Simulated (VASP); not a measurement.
# Vibrations of ZrSe2: a test of the settings

How far do the zone-centre frequencies of ZrSe2 depend on the numerical settings? The starting structure is a computed structure from the Materials Project.

Calculated with VASP 6.6.1; Kohn-Sham DFT with plane waves and PAW; LDA.

## Step 1: Starting point

The structure is trigonal, space group P-3m1 (No. 164). Conventional cell: a = 3.811 Å, b = 3.811 Å, c = 6.400 Å, α = 90.00°, β = 90.00°, γ = 120.00°. Nearest to Zr lie 6 Se at 2.70 Å. Nearest to Se lie 3 Zr at 2.70 Å. Farther neighbours and most contacts between anions are not listed.

Coordinates:

```cif
data_structure
_symmetry_space_group_name_H-M 'P 1'
_symmetry_Int_Tables_number 1
_cell_length_a 3.8112
_cell_length_b 3.8112
_cell_length_c 6.3999
_cell_angle_alpha 90.000
_cell_angle_beta 90.000
_cell_angle_gamma 120.000
_cell_volume 80.50
loop_
_atom_site_label
_atom_site_type_symbol
_atom_site_fract_x
_atom_site_fract_y
_atom_site_fract_z
_atom_site_occupancy
Zr1 Zr 0.00000 0.00000 0.00000 1
Se2 Se 0.33333 0.66667 0.24412 1
Se3 Se 0.66667 0.33333 0.75588 1
```

## Step 2: Reference modes

The cell comes from a relaxation at this level, not shown (70.44 Å³).

INCAR

```
SYSTEM = ZrSe2
PREC = Accurate
ENCUT = 450
EDIFF = 1E-08
NELM = 100
ISMEAR = 0
SIGMA = 0.03
LREAL = .FALSE.
ALGO = Normal
GGA = CA
NBANDS = 18
LASPH = .TRUE.
LORBIT = 11
LWAVE = .FALSE.
LCHARG = .FALSE.
KPAR = 4
IBRION = 8
LEPSILON = .TRUE.
LPEAD = .TRUE.
ISIF = 2
```

POSCAR

```
ZrSe2
1.0
    3.6975232971      0.0000000000      0.0000000000
   -1.8487616485      3.2021491063      0.0000000000
    0.0000000000      0.0000000000      5.9491013554
Zr Se
1 2
Direct
    0.0000000000      0.0000000000      0.0000000000
    0.3333333333      0.6666666667      0.2664496670
    0.6666666667      0.3333333333      0.7335503330
```

KPOINTS

```
Automatic mesh
0
Gamma
10 10 6
0 0 0
```

The projector-augmented-wave data sets are Zr_sv and Se (LDA family, release 64).

On the command line:

```console
$ mpirun -np 4 vasp_std
```

The log of the run:

```text
[banner, memory and clock lines left out]
running    4 mpi-ranks, on    1 nodes
 distrk:  each k-point on    1 cores,    4 groups
 distr:  one band on    1 cores,    1 groups

 POSCAR found type information on POSCAR ZrSe
 POSCAR found :  2 types and       3 ions
 LDA part: xc-table for (Slater(with rela. corr.)+CA(PZ))
 , standard interpolation
 POSCAR, INCAR and KPOINTS ok, starting setup
 FFT: planning ... GRIDC
 FFT: planning ... GRID_SOFT
 FFT: planning ... GRID
 WAVECAR not read
 entering main loop
       N       E                     dE             d eps       ncg     rms          rms(c)
DAV:   1     0.153528676076E+03    0.15353E+03   -0.10949E+04  2592   0.110E+03
DAV:   2    -0.143846495391E+02   -0.16791E+03   -0.16509E+03  3416   0.270E+02
DAV:   3    -0.229144966828E+02   -0.85298E+01   -0.84915E+01  4086   0.555E+01
DAV:   4    -0.231272691989E+02   -0.21277E+00   -0.21251E+00  3674   0.747E+00
DAV:   5    -0.231318672904E+02   -0.45981E-02   -0.45972E-02  3764   0.901E-01    0.144E+01
DAV:   6    -0.217572142476E+02    0.13747E+01   -0.52624E+00  3034   0.123E+01    0.596E+00
DAV:   7    -0.216700362964E+02    0.87178E-01   -0.47830E-01  2908   0.380E+00    0.292E+00
DAV:   8    -0.216576584923E+02    0.12378E-01   -0.98616E-02  3476   0.174E+00    0.481E-01
DAV:   9    -0.216566050974E+02    0.10534E-02   -0.11419E-02  3000   0.790E-01    0.234E-01
DAV:  10    -0.216566268909E+02   -0.21793E-04   -0.13643E-03  3700   0.235E-01    0.102E-01
DAV:  11    -0.216565833393E+02    0.43552E-04   -0.15845E-04  2996   0.681E-02    0.247E-02
DAV:  12    -0.216565837400E+02   -0.40075E-06   -0.98490E-06  4044   0.220E-02    0.546E-03
DAV:  13    -0.216565835592E+02    0.18087E-06   -0.10617E-06  3088   0.658E-03    0.272E-03
DAV:  14    -0.216565835833E+02   -0.24147E-07   -0.13139E-07  3462   0.229E-03    0.783E-04
DAV:  15    -0.216565835775E+02    0.57664E-08   -0.25326E-08  2278   0.105E-03
   1 F= -.21656584E+02 E0= -.21656484E+02  d E =-.199015E-03
 Linear response reoptimize wavefunctions to high precision
DAV:   1    -0.216565835780E+02   -0.44088E-09   -0.23019E-09  2074   0.299E-04
DAV:   2    -0.216565835780E+02   -0.68439E-10   -0.33408E-10  1654   0.114E-04
 Linear response to external field (no local field effect), progress :
  Direction:   1
       N       E                     dE             d eps       ncg     rms          rms(c)
 change of polarisation eV/A/(eV/A) component  1 :     0.000     0.000     0.000
 dielectric tensor                  component  1 :     1.000     0.000     0.000
 Linear response to external field (no local field effect), progress :
  Direction:   2
       N       E                     dE             d eps       ncg     rms          rms(c)
 change of polarisation eV/A/(eV/A) component  2 :     0.000     0.000     0.000
 dielectric tensor                  component  2 :     0.000     1.000     0.000
 Linear response to external field (no local field effect), progress :
  Direction:   3
       N       E                     dE             d eps       ncg     rms          rms(c)
 change of polarisation eV/A/(eV/A) component  3 :     0.000     0.000     0.000
 dielectric tensor                  component  3 :     0.000     0.000     1.000
 Linear response to external field, progress :
  Direction:   1
       N       E                     dE             d eps       ncg     rms          rms(c)
 change of polarisation eV/A/(eV/A) component  1 :     0.000     0.000     0.000
 dielectric tensor                  component  1 :     1.000     0.000     0.000
 Linear response to external field, progress :
  Direction:   2
       N       E                     dE             d eps       ncg     rms          rms(c)
 change of polarisation eV/A/(eV/A) component  2 :     0.000     0.000     0.000
 dielectric tensor                  component  2 :     0.000     1.000     0.000
 Linear response to external field, progress :
  Direction:   3
       N       E                     dE             d eps       ncg     rms          rms(c)
 change of polarisation eV/A/(eV/A) component  3 :     0.000     0.000     0.000
 dielectric tensor                  component  3 :     0.000     0.000     1.000
 Linear response DOF=           4
 Linear response progress:
  Degree of freedom:   1/  4
       N       E                     dE             d eps       ncg     rms          rms(c)
RMM:   1    -0.708552913748E+00   -0.70855E+00    0.31291E+00  6834   0.148E+01
RMM:   2    -0.655962972932E+00    0.52590E-01   -0.21374E-01  9836   0.285E+00    0.208E-01
RMM:   3    -0.658335306983E+00   -0.23723E-02   -0.37613E-02 11598   0.847E-01    0.807E-02
RMM:   4    -0.660704802996E+00   -0.23695E-02   -0.74287E-03 14519   0.287E-01    0.516E-02
RMM:   5    -0.661044474750E+00   -0.33967E-03   -0.51095E-04 14585   0.909E-02    0.167E-02
RMM:   6    -0.661011738420E+00    0.32736E-04   -0.90017E-05 15359   0.403E-02    0.183E-03
RMM:   7    -0.660986877622E+00    0.24861E-04   -0.26673E-05 15467   0.202E-02    0.146E-03
RMM:   8    -0.660994395805E+00   -0.75182E-05   -0.16904E-05 15812   0.119E-02    0.658E-04
RMM:   9    -0.661001705734E+00   -0.73099E-05   -0.86940E-06 16001   0.782E-03    0.130E-04
RMM:  10    -0.661003337296E+00   -0.16316E-05   -0.66744E-06 16396   0.546E-03    0.874E-05
RMM:  11    -0.661002573981E+00    0.76331E-06   -0.49704E-06 16403   0.417E-03    0.169E-04
[...]
RMM:  13    -0.661004577023E+00   -0.84080E-06   -0.40737E-06 16236   0.269E-03    0.196E-04
RMM:  14    -0.661005873979E+00   -0.12970E-05   -0.27212E-06 15959   0.226E-03    0.190E-04
 first order change of Fermi-energy   0.27180E-03
 force on displaced ion       1 direction 1 :  -2.886   0.000   0.000
 Born effective charge ion    1 direction 1 :  11.666   0.000   0.000
 Linear response progress:
  Degree of freedom:   2/  4
       N       E                     dE             d eps       ncg     rms          rms(c)
RMM:   1    -0.783433746317E+00   -0.78343E+00    0.34758E+00  2902   0.153E+01
RMM:   2    -0.732088240224E+00    0.51346E-01   -0.20166E-01  4145   0.269E+00    0.221E-01
RMM:   3    -0.734567089573E+00   -0.24788E-02   -0.42658E-02  5017   0.799E-01    0.890E-02
RMM:   4    -0.737623394849E+00   -0.30563E-02   -0.10376E-02  6162   0.271E-01    0.689E-02
RMM:   5    -0.737874041343E+00   -0.25065E-03   -0.19039E-04  6094   0.619E-02    0.361E-02
RMM:   6    -0.737915735258E+00   -0.41694E-04   -0.44545E-05  6018   0.326E-02    0.495E-03
RMM:   7    -0.737874507341E+00    0.41228E-04   -0.16533E-05  6421   0.168E-02    0.149E-03
RMM:   8    -0.737885256234E+00   -0.10749E-04   -0.97839E-06  6408   0.860E-03    0.996E-04
RMM:   9    -0.737889626092E+00   -0.43699E-05   -0.86756E-06  6484   0.492E-03    0.242E-04
RMM:  10    -0.737888475988E+00    0.11501E-05   -0.10843E-05  6873   0.312E-03    0.197E-04
RMM:  11    -0.737887860830E+00    0.61516E-06   -0.10686E-05  6877   0.224E-03    0.104E-04
RMM:  12    -0.737887587323E+00    0.27351E-06   -0.99386E-06  6794   0.173E-03    0.488E-05
RMM:  13    -0.737887696498E+00   -0.10917E-06   -0.65569E-06  6847   0.135E-03    0.182E-05
RMM:  14    -0.737887817457E+00   -0.12096E-06   -0.54488E-06  7014   0.110E-03    0.175E-05
[...]
RMM:  25    -0.737888674339E+00   -0.10090E-06   -0.26059E-07  6586   0.322E-04    0.285E-06
RMM:  26    -0.737888673606E+00    0.73297E-09   -0.25595E-07  6497   0.298E-04    0.192E-06
RMM:  27    -0.737888640456E+00    0.33150E-07   -0.15833E-07  6383   0.280E-04    0.298E-06
RMM:  28    -0.737888602372E+00    0.38084E-07   -0.23215E-07  6519   0.264E-04    0.503E-06
RMM:  29    -0.737888613446E+00   -0.11074E-07   -0.77160E-08  6270   0.250E-04    0.333E-06
RMM:  30    -0.737888626702E+00   -0.13256E-07   -0.16659E-07  6365   0.238E-04    0.248E-06
RMM:  31    -0.737888625689E+00    0.10137E-08   -0.10669E-07  5785   0.227E-04    0.310E-06
RMM:  32    -0.737888625831E+00   -0.14206E-09   -0.55805E-08  5613   0.218E-04    0.382E-06
 first order change of Fermi-energy  -0.18450E-04
 force on displaced ion       1 direction 3 :  -0.000  -0.000 -13.549
 Born effective charge ion    1 direction 3 :   0.000   0.000  11.666
 Linear response progress:
  Degree of freedom:   3/  4
       N       E                     dE             d eps       ncg     rms          rms(c)
RMM:   1    -0.873616620663E-01   -0.87362E-01   -0.24331E-02 28056   0.132E+00
RMM:   2    -0.804226609456E-01    0.69390E-02   -0.58237E-03 21220   0.375E-01    0.980E-02
RMM:   3    -0.807601477082E-01   -0.33749E-03   -0.99731E-04 23624   0.127E-01    0.549E-02
RMM:   4    -0.811706532152E-01   -0.41051E-03   -0.27270E-04 22864   0.752E-02    0.106E-02
RMM:   5    -0.811596096770E-01    0.11044E-04   -0.78581E-05 25293   0.303E-02    0.533E-03
RMM:   6    -0.811764295486E-01   -0.16820E-04   -0.15542E-05 27471   0.128E-02    0.263E-03
RMM:   7    -0.811820914348E-01   -0.56619E-05    0.69319E-08 27569   0.565E-03    0.161E-03
RMM:   8    -0.811850418249E-01   -0.29504E-05   -0.72896E-06 27855   0.295E-03    0.431E-04
RMM:   9    -0.811861548264E-01   -0.11130E-05    0.51037E-06 28755   0.146E-03    0.237E-04
RMM:  10    -0.811864661456E-01   -0.31132E-06   -0.15389E-06 28897   0.778E-04    0.611E-05
RMM:  11    -0.811865403201E-01   -0.74174E-07    0.14627E-06 29292   0.436E-04    0.640E-05
RMM:  12    -0.811865846698E-01   -0.44350E-07   -0.61303E-07 27908   0.280E-04    0.286E-05
RMM:  13    -0.811865265964E-01    0.58073E-07    0.28462E-07 28670   0.198E-04    0.177E-05
RMM:  14    -0.811865619500E-01   -0.35354E-07   -0.25335E-07 28494   0.153E-04    0.614E-06
RMM:  15    -0.811865791464E-01   -0.17196E-07    0.73510E-08 29250   0.127E-04    0.344E-06
RMM:  16    -0.811865892206E-01   -0.10074E-07   -0.83450E-08 28365   0.113E-04    0.184E-06
RMM:  17    -0.811865950682E-01   -0.58476E-08    0.13198E-08 28055   0.107E-04    0.375E-07
 first order change of Fermi-energy  -0.42704E-04
 force on displaced ion       2 direction 1 :  -3.816   0.000   0.000
 Born effective charge ion    2 direction 1 :   7.131   0.000   0.000
 Linear response progress:
  Degree of freedom:   4/  4
       N       E                     dE             d eps       ncg     rms          rms(c)
RMM:   1    -0.108315870399E+00   -0.10832E+00   -0.16608E-02  6502   0.133E+00
RMM:   2    -0.998491864964E-01    0.84667E-02   -0.52494E-03  5018   0.367E-01    0.174E-01
RMM:   3    -0.100018405092E+00   -0.16922E-03   -0.79880E-04  5341   0.121E-01    0.116E-01
RMM:   4    -0.100175307070E+00   -0.15690E-03   -0.23690E-04  5639   0.601E-02    0.456E-02
RMM:   5    -0.100267733769E+00   -0.92427E-04   -0.63399E-05  5807   0.327E-02    0.100E-02
RMM:   6    -0.100262214603E+00    0.55192E-05   -0.21572E-05  6159   0.148E-02    0.409E-03
RMM:   7    -0.100257172031E+00    0.50426E-05   -0.96592E-06  6093   0.766E-03    0.110E-03
RMM:   8    -0.100256406643E+00    0.76539E-06   -0.18855E-06  6334   0.347E-03    0.612E-04
RMM:   9    -0.100257752996E+00   -0.13464E-05    0.71223E-08  6219   0.194E-03    0.141E-04
RMM:  10    -0.100257949945E+00   -0.19695E-06    0.28253E-06  6614   0.963E-04    0.554E-05
RMM:  11    -0.100257994759E+00   -0.44814E-07   -0.26808E-07  6474   0.523E-04    0.352E-05
RMM:  12    -0.100258030899E+00   -0.36140E-07    0.51152E-07  6430   0.330E-04    0.184E-05
RMM:  13    -0.100258016626E+00    0.14273E-07   -0.32427E-07  6447   0.223E-04    0.133E-05
RMM:  14    -0.100258037741E+00   -0.21115E-07    0.21452E-08  6464   0.168E-04    0.563E-06
RMM:  15    -0.100258054529E+00   -0.16788E-07   -0.13491E-07  6443   0.143E-04    0.367E-06
RMM:  16    -0.100258047584E+00    0.69444E-08   -0.74466E-08  6421   0.128E-04    0.263E-06
 first order change of Fermi-energy   0.27879E+00
 force on displaced ion       2 direction 3 :  -0.000   0.000  -8.921
 Born effective charge ion    2 direction 3 :   0.000   0.000   7.131
 Born effective charges drift removed
 Linear response finished
```

Wall time 7.6 min (4 MPI ranks of AMD EPYC 7R43, shared host); peak memory 3.2 GiB.

Lines that name or quote the potential files are left out of all logs, and their timing lines are given in words.

(Part 1 of 3 ends here.)

[Lines on the potential files, build, host, timing and source positions are cut from VASP's logs without a mark.]

[Logs are printed without paths, hosts, clocks, repeated set-up lines and the standing remarks that a program may print on its own settings, such as how far it seeks lower states.]

[Hosts, paths, dates, database ids (printed as entryN), source tags and the programs' standing remarks are cut or masked in the printed files.]
